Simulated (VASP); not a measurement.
# YHg (Pm-3m) in VASP: single point with r2SCAN

Aim: the single point of YHg with r2SCAN.

All numbers are computed with VASP 6.6.1; they aren't measurements. Logs are shortened: lines on timing, memory, paths and dates and some standing lists are left out, and cuts for length are marked.

## (1) The cell of the first run

Symmetry: Pm-3m, No. 221, cubic system. Conventional cell: a = 3.706 Å, b = 3.706 Å, c = 3.706 Å, α = 90.00°, β = 90.00°, γ = 90.00°. Y (site symmetry m-3m) has 8 Hg at 3.21 Å and 6 Y at 3.71 Å within 4.2 Å. Hg (site symmetry m-3m) has 8 Y at 3.21 Å and 6 Hg at 3.71 Å within 4.2 Å.

## (2) Single point, r2SCAN

File POSCAR:

```
YHg
1.0
    3.7062352700      0.0000000000      0.0000000000
    0.0000000000      3.7062352700      0.0000000000
    0.0000000000      0.0000000000      3.7062352700
Y Hg
1 1
Direct
    0.5000000000      0.5000000000      0.5000000000
    0.0000000000      0.0000000000      0.0000000000
```

File INCAR.step1:

```
SYSTEM = YHg
  PREC = Accurate
  ENCUT = 550
  ISMEAR = -1
  SIGMA = 0.05
  LREAL = .FALSE.
  LASPH = .TRUE.
  NELM = 120
  NBANDS = 18
  GGA = PE
  ALGO = Normal
  EDIFF = 1E-5
  LWAVE = .TRUE.
  LCHARG = .FALSE.
  GGA_COMPAT = .FALSE.
```

File INCAR.step2:

```
SYSTEM = YHg
  PREC = Accurate
  ENCUT = 550
  EDIFF = 1E-6
  ISMEAR = -1
  SIGMA = 0.05
  LREAL = .FALSE.
  LASPH = .TRUE.
  NELM = 120
  ALGO = Normal
  ISIF = 2
  LWAVE = .FALSE.
  LCHARG = .FALSE.
  METAGGA = R2SCAN
  LMIXTAU = .TRUE.
  NBANDS = 18
  ISTART = 1
  GGA_COMPAT = .FALSE.
```

File KPOINTS:

```
Automatic mesh
0
G
  10 10 10
  0 0 0
```

Potentials or basis: VASP PAW PBE potentials, release 64 (Y_sv, Hg).

Command:

```bash
$ cat potpaw_PBE.64/Y_sv/POTCAR potpaw_PBE.64/Hg/POTCAR > POTCAR
$ cp INCAR.step1 INCAR
$ mpirun -np 1 vasp_std > vasp.out
$ cp INCAR.step2 INCAR
$ mpirun -np 1 vasp_std > vasp.out
```

OUTCAR:

```text
SYSTEM = YHg
   PREC = Accurate
   ENCUT = 550
   EDIFF = 1E-6
   ISMEAR = -1
   LREAL = .FALSE.
   LASPH = .TRUE.
   NELM = 120
   ISIF = 2
   METAGGA = R2SCAN
   ISTART = 1

 ion  position               nearest neighbor table
   1  0.500  0.500  0.500-   2 3.21   2 3.21   2 3.21   2 3.21   2 3.21   2 3.21   2 3.21   2 3.21

   2  0.000  0.000  0.000-   1 3.21   1 3.21   1 3.21   1 3.21   1 3.21   1 3.21   1 3.21   1 3.21

  LATTYP: Found a simple cubic cell.
 ALAT       =     3.7062352700

  Lattice vectors:

 A1 = (   3.7062352700,   0.0000000000,   0.0000000000)
 A2 = (   0.0000000000,   3.7062352700,   0.0000000000)
 A3 = (   0.0000000000,   0.0000000000,   3.7062352700)

Analysis of symmetry for initial positions (statically):
=====================================================================
 Subroutine PRICEL returns:
 Original cell was already a primitive cell.

 Routine SETGRP: Setting up the symmetry group for a
 simple cubic supercell.

 Subroutine GETGRP returns: Found 48 space group operations
 (whereof 48 operations were pure point group operations)
 out of a pool of 48 trial point group operations.

The static configuration has the point symmetry O_h .

Analysis of symmetry for dynamics (positions and initial velocities):
=====================================================================
 Subroutine PRICEL returns:
 Original cell was already a primitive cell.

 Routine SETGRP: Setting up the symmetry group for a
 simple cubic supercell.

 Subroutine GETGRP returns: Found 48 space group operations
 (whereof 48 operations were pure point group operations)
 out of a pool of 48 trial point group operations.

The dynamic configuration has the point symmetry O_h .

 Subroutine INISYM returns: Found 48 space group operations
 (whereof 48 operations are pure point group operations),
 and found     1 'primitive' translations

----------------------------------------------------------------------------------------

                                     Primitive cell

  volume of cell :      50.9095

  direct lattice vectors                    reciprocal lattice vectors
     3.706235270  0.000000000  0.000000000     0.269815575  0.000000000  0.000000000
     0.000000000  3.706235270  0.000000000     0.000000000  0.269815575  0.000000000
     0.000000000  0.000000000  3.706235270     0.000000000  0.000000000  0.269815575

  length of vectors
     3.706235270  3.706235270  3.706235270     0.269815575  0.269815575  0.269815575

  position of ions in fractional coordinates (direct lattice)
     0.500000000  0.500000000  0.500000000
     0.000000000  0.000000000  0.000000000

  ion indices of the primitive-cell ions
   primitive index   ion index
                 1           1
                 2           2

----------------------------------------------------------------------------------------

 KPOINTS: Automatic mesh

Automatic generation of k-mesh.
 Grid dimensions read from file:
 generate k-points for:   10   10   10

 Generating k-lattice:

  Cartesian coordinates                     Fractional coordinates (reciprocal lattice)
     0.026981557  0.000000000  0.000000000     0.100000000  0.000000000  0.000000000
     0.000000000  0.026981557  0.000000000     0.000000000  0.100000000  0.000000000
     0.000000000  0.000000000  0.026981557     0.000000000  0.000000000  0.100000000

  Length of vectors
     0.026981557  0.026981557  0.026981557

  Shift w.r.t. Gamma in fractional coordinates (k-lattice)
     0.000000000  0.000000000  0.000000000

 Subroutine IBZKPT returns following result:
 ===========================================

 Found     56 irreducible k-points:

 Following reciprocal coordinates:
            Coordinates               Weight
  0.000000  0.000000  0.000000      1.000000
  0.100000  0.000000  0.000000      6.000000
  0.200000  0.000000  0.000000      6.000000
  0.300000  0.000000  0.000000      6.000000
  0.400000  0.000000  0.000000      6.000000
  0.500000  0.000000  0.000000      3.000000
[... 16 lines left out ...]
  0.200000  0.100000  0.100000     24.000000
  0.300000  0.100000  0.100000     24.000000
 [... further k-points ...]
   k-points           NKPTS =     56   k-points in BZ     NKDIM =     56   number of bands    NBANDS=     18
   number of dos      NEDOS =    301   number of ions     NIONS =      2
   total plane-waves  NPLWV =  21952
   dimension x,y,z NGX =    28 NGY =   28 NGZ =   28
   dimension x,y,z NGXF=    56 NGYF=   56 NGZF=   56
   ions per type =               1   1
   NGX,Y,Z   is equivalent  to a cutoff of  12.56, 12.56, 12.56 a.u.
   NGXF,Y,Z  is equivalent  to a cutoff of  25.12, 25.12, 25.12 a.u.
 SYSTEM =  YHg
   PREC   = accura    normal or accurate (medium, high low for compatibility)
   ISTART =      1    job   : 0-new  1-cont  2-samecut
   ICHARG =      0    charge: 1-file 2-atom 10-const
   ISPIN  =      1    spin polarized calculation?
   LNONCOLLINEAR =      F non collinear calculations
   LSORBIT =      F    spin-orbit coupling
   LASPH  =      T    aspherical Exc in radial PAW
   ENCUT  =  550.0 eV  40.42 Ry    6.36 a.u.   7.09  7.09  7.09*2*pi/ulx,y,z
   NELM   =    120;   NELMIN=  2; NELMDL=  0     # of ELM steps
   EDIFF  = 0.1E-05   stopping-criterion for ELM
   LREAL  =      F    real-space projection
   EDIFFG = 0.1E-04   stopping-criterion for IOM
   NSW    =      0    number of steps for IOM
   IBRION =     -1    ionic relax: 0-MD 1-quasi-New 2-CG
   NFREE  =      0    steps in history (QN), initial steepest desc. (CG)
   ISIF   =      2    stress and relaxation
   ISYM   =      2    0-nonsym 1-usesym 2-fastsym
   POTIM  = 0.5000    time-step for ionic-motion
   TEBEG  =    0.0;   TEEND  =   0.0 temperature during run
   PSTRESS=    0.0 pullay stress
   NELECT =      23.0000    total number of electrons
   NUPDOWN=      -1.0000    fix difference up-down
   EMIN   =  10.00;   EMAX   =-10.00  energy-range for DOS
   EFERMI =   0.00;   METHOD = LEGACY
   ISMEAR =    -1;   SIGMA  =   0.05  broadening in eV -4-tet -1-fermi 0-gaus
   EFERMI_NEDOS =   21; number of points for ismear=-14 and -15
   IALGO  =     38    algorithm
   IMIX   =      4    mixing-type and parameters
     AMIX     =   0.40;   BMIX     =  1.00
     AMIX_MAG =   1.60;   BMIX_MAG =  1.00
  volume/ion in A,a.u.               =      25.45       171.78
  Fermi-wavevector in a.u.,A,eV,Ry     =   1.256178  2.373832 21.469759  1.577983
  Thomas-Fermi vector in A             =   2.389899
   LORBIT       =      0    0 simple, 1 ext, 2 COOP (PROOUT), +10 PAW based schemes
   METAGGA = R2SCAN    functional components
   LHFCALC =     F    Hartree Fock is set to
   AEXX    =    0.0000 exact exchange contribution
   IVDW    =     0    specifies the selected vdW correction
   LEPSILON=     F    determine dielectric tensor
   LRPA    =     F    only Hartree local field effects (RPA)
 non-spin polarized calculation
  energy-cutoff  :      550.00
  volume of cell :       50.91
 maximum number of plane-waves:      1506
   NGX = 15   NGY = 15   NGZ = 15

 number of electron      23.0000006 magnetization

 Free energy of the ion-electron system (eV)
  ---------------------------------------------------
  ext. energy  EPLUGINS =         0.00000000
  ---------------------------------------------------
  free energy    TOTEN  =       -70.86000566 eV

  energy without entropy =      -70.84781557  energy(sigma->0) =      -70.85391061

 E-fermi :   3.9673     XC(G=0): -11.2793

 val. band max:        3.9418785257   @ k =   0.5000   0.2000   0.2000
 cond. band min:       3.9746942413   @ k =   0.4000   0.2000   0.2000
 fundamental gap:      0.0328157156
 Fermi energy:         3.9673344415

 k-point     1 :       0.0000    0.0000    0.0000
  band No.  band energies     occupation
      1     -40.9611      2.00000
      2     -20.1764      2.00000
      3     -20.1764      2.00000
      4     -20.1764      2.00000
      5      -4.4070      2.00000
      6      -4.1889      2.00000
[... 10 lines left out ...]
     17       8.4498      0.00000
     18       8.4498      0.00000

 k-point     2 :       0.1000    0.0000    0.0000
  band No.  band energies     occupation
      1     -40.9596      2.00000
      2     -20.2003      2.00000
      3     -20.1748      2.00000
      4     -20.1748      2.00000
      5      -4.2725      2.00000
      6      -4.1747      2.00000
[... 10 lines left out ...]
     17       9.3947      0.00000
     18       9.3947      0.00000

 k-point     3 :       0.2000    0.0000    0.0000
  band No.  band energies     occupation
      1     -40.9557      2.00000
      2     -20.2621      2.00000
      3     -20.1706      2.00000
      4     -20.1706      2.00000
      5      -4.1373      2.00000
      6      -4.0891      2.00000
[... 10 lines left out ...]
     17      10.6747      0.00000
     18      10.6747      0.00000

 k-point     4 :       0.3000    0.0000    0.0000
  band No.  band energies     occupation
      1     -40.9510      2.00000
      2     -20.3373      2.00000
      3     -20.1653      2.00000
      4     -20.1653      2.00000
      5      -4.0901      2.00000
      6      -3.9586      2.00000
[... 375 lines left out ...]
      4     -20.1941      2.00000
      5      -4.0928      2.00000
      6      -4.0928      2.00000
[... 10 lines left out ...]
     17       9.3554      0.00000
     18       9.3554      0.00000

 k-point    23 :       0.2000    0.1000    0.1000
  band No.  band energies     occupation
      1     -40.9529      2.00000
      2     -20.2574      2.00000
      3     -20.1926      2.00000
      4     -20.1897      2.00000
      5      -4.0615      2.00000
      6      -3.9928      2.00000
[... 10 lines left out ...]
     17       9.9817      0.00000
     18      10.5958      0.00000

 k-point    24 :       0.3000    0.1000    0.1000
  band No.  band energies     occupation
      1     -40.9482      2.00000
      2     -20.3307      2.00000
      3     -20.1857      2.00000
      4     -20.1843      2.00000
      5      -4.0222      2.00000
      6      -3.8869      2.00000
[... 10 lines left out ...]
     17      10.7502      0.00000
     18      11.8364      0.00000

 [... further k-points ...]

------------------------ aborting loop because EDIFF is reached ----------------------------------------

  FORCE on cell =-STRESS in cart. coord.  units (eV):
  Direction    XX          YY          ZZ          XY          YZ          ZX
  --------------------------------------------------------------------------------------
  -------------------------------------------------------------------------------------
  Total       -0.0058605     -0.0058605     -0.0058605     -0.0000000      0.0000000     -0.0000000
  in kB       -0.1844347     -0.1844347     -0.1844347     -0.0000000      0.0000000     -0.0000000
  external PRESSURE =      -0.1844347 kB  Pullay stress =       0.0000000 kB

 VOLUME and BASIS-vectors are now :
 -----------------------------------------------------------------------------
  energy-cutoff  :      550.00
  volume of cell :       50.91
      direct lattice vectors                 reciprocal lattice vectors
     3.706235270  0.000000000  0.000000000     0.269815575  0.000000000  0.000000000
     0.000000000  3.706235270  0.000000000     0.000000000  0.269815575  0.000000000
     0.000000000  0.000000000  3.706235270     0.000000000  0.000000000  0.269815575

 POSITION                                       TOTAL-FORCE (eV/Angst)
 -----------------------------------------------------------------------------------
      1.85312      1.85312      1.85312         0.000000      0.000000      0.000000
      0.00000      0.00000      0.00000         0.000000      0.000000      0.000000
 -----------------------------------------------------------------------------------
    total drift:                               -0.000000      0.000000      0.000000

  FREE ENERGIE OF THE ION-ELECTRON SYSTEM (eV)
  ---------------------------------------------------
  free  energy   TOTEN  =       -70.8600056552 eV

  energy  without entropy=      -70.8478155703  energy(sigma->0) =      -70.85391061
```

Run time: 2.7 min. Hardware: 1 thread of Intel Xeon (Emerald Rapids), shared host; peak memory 0.23 GiB.

Results:

| Quantity | Value |
| --- | --- |
| Free energy | -70.8600 eV |
| Pressure | 0.0 GPa |
| Band gap on the k mesh | zero (an odd number of electrons rules out a gap without spin polarisation) |

Caveat: the PAW data sets were made with another functional, which shifts forces and pressure a little; spin-orbit coupling is left out, which moves the levels of the heavy elements.

The gap in the log of VASP goes by the Fermi energy; the results here count the filled bands.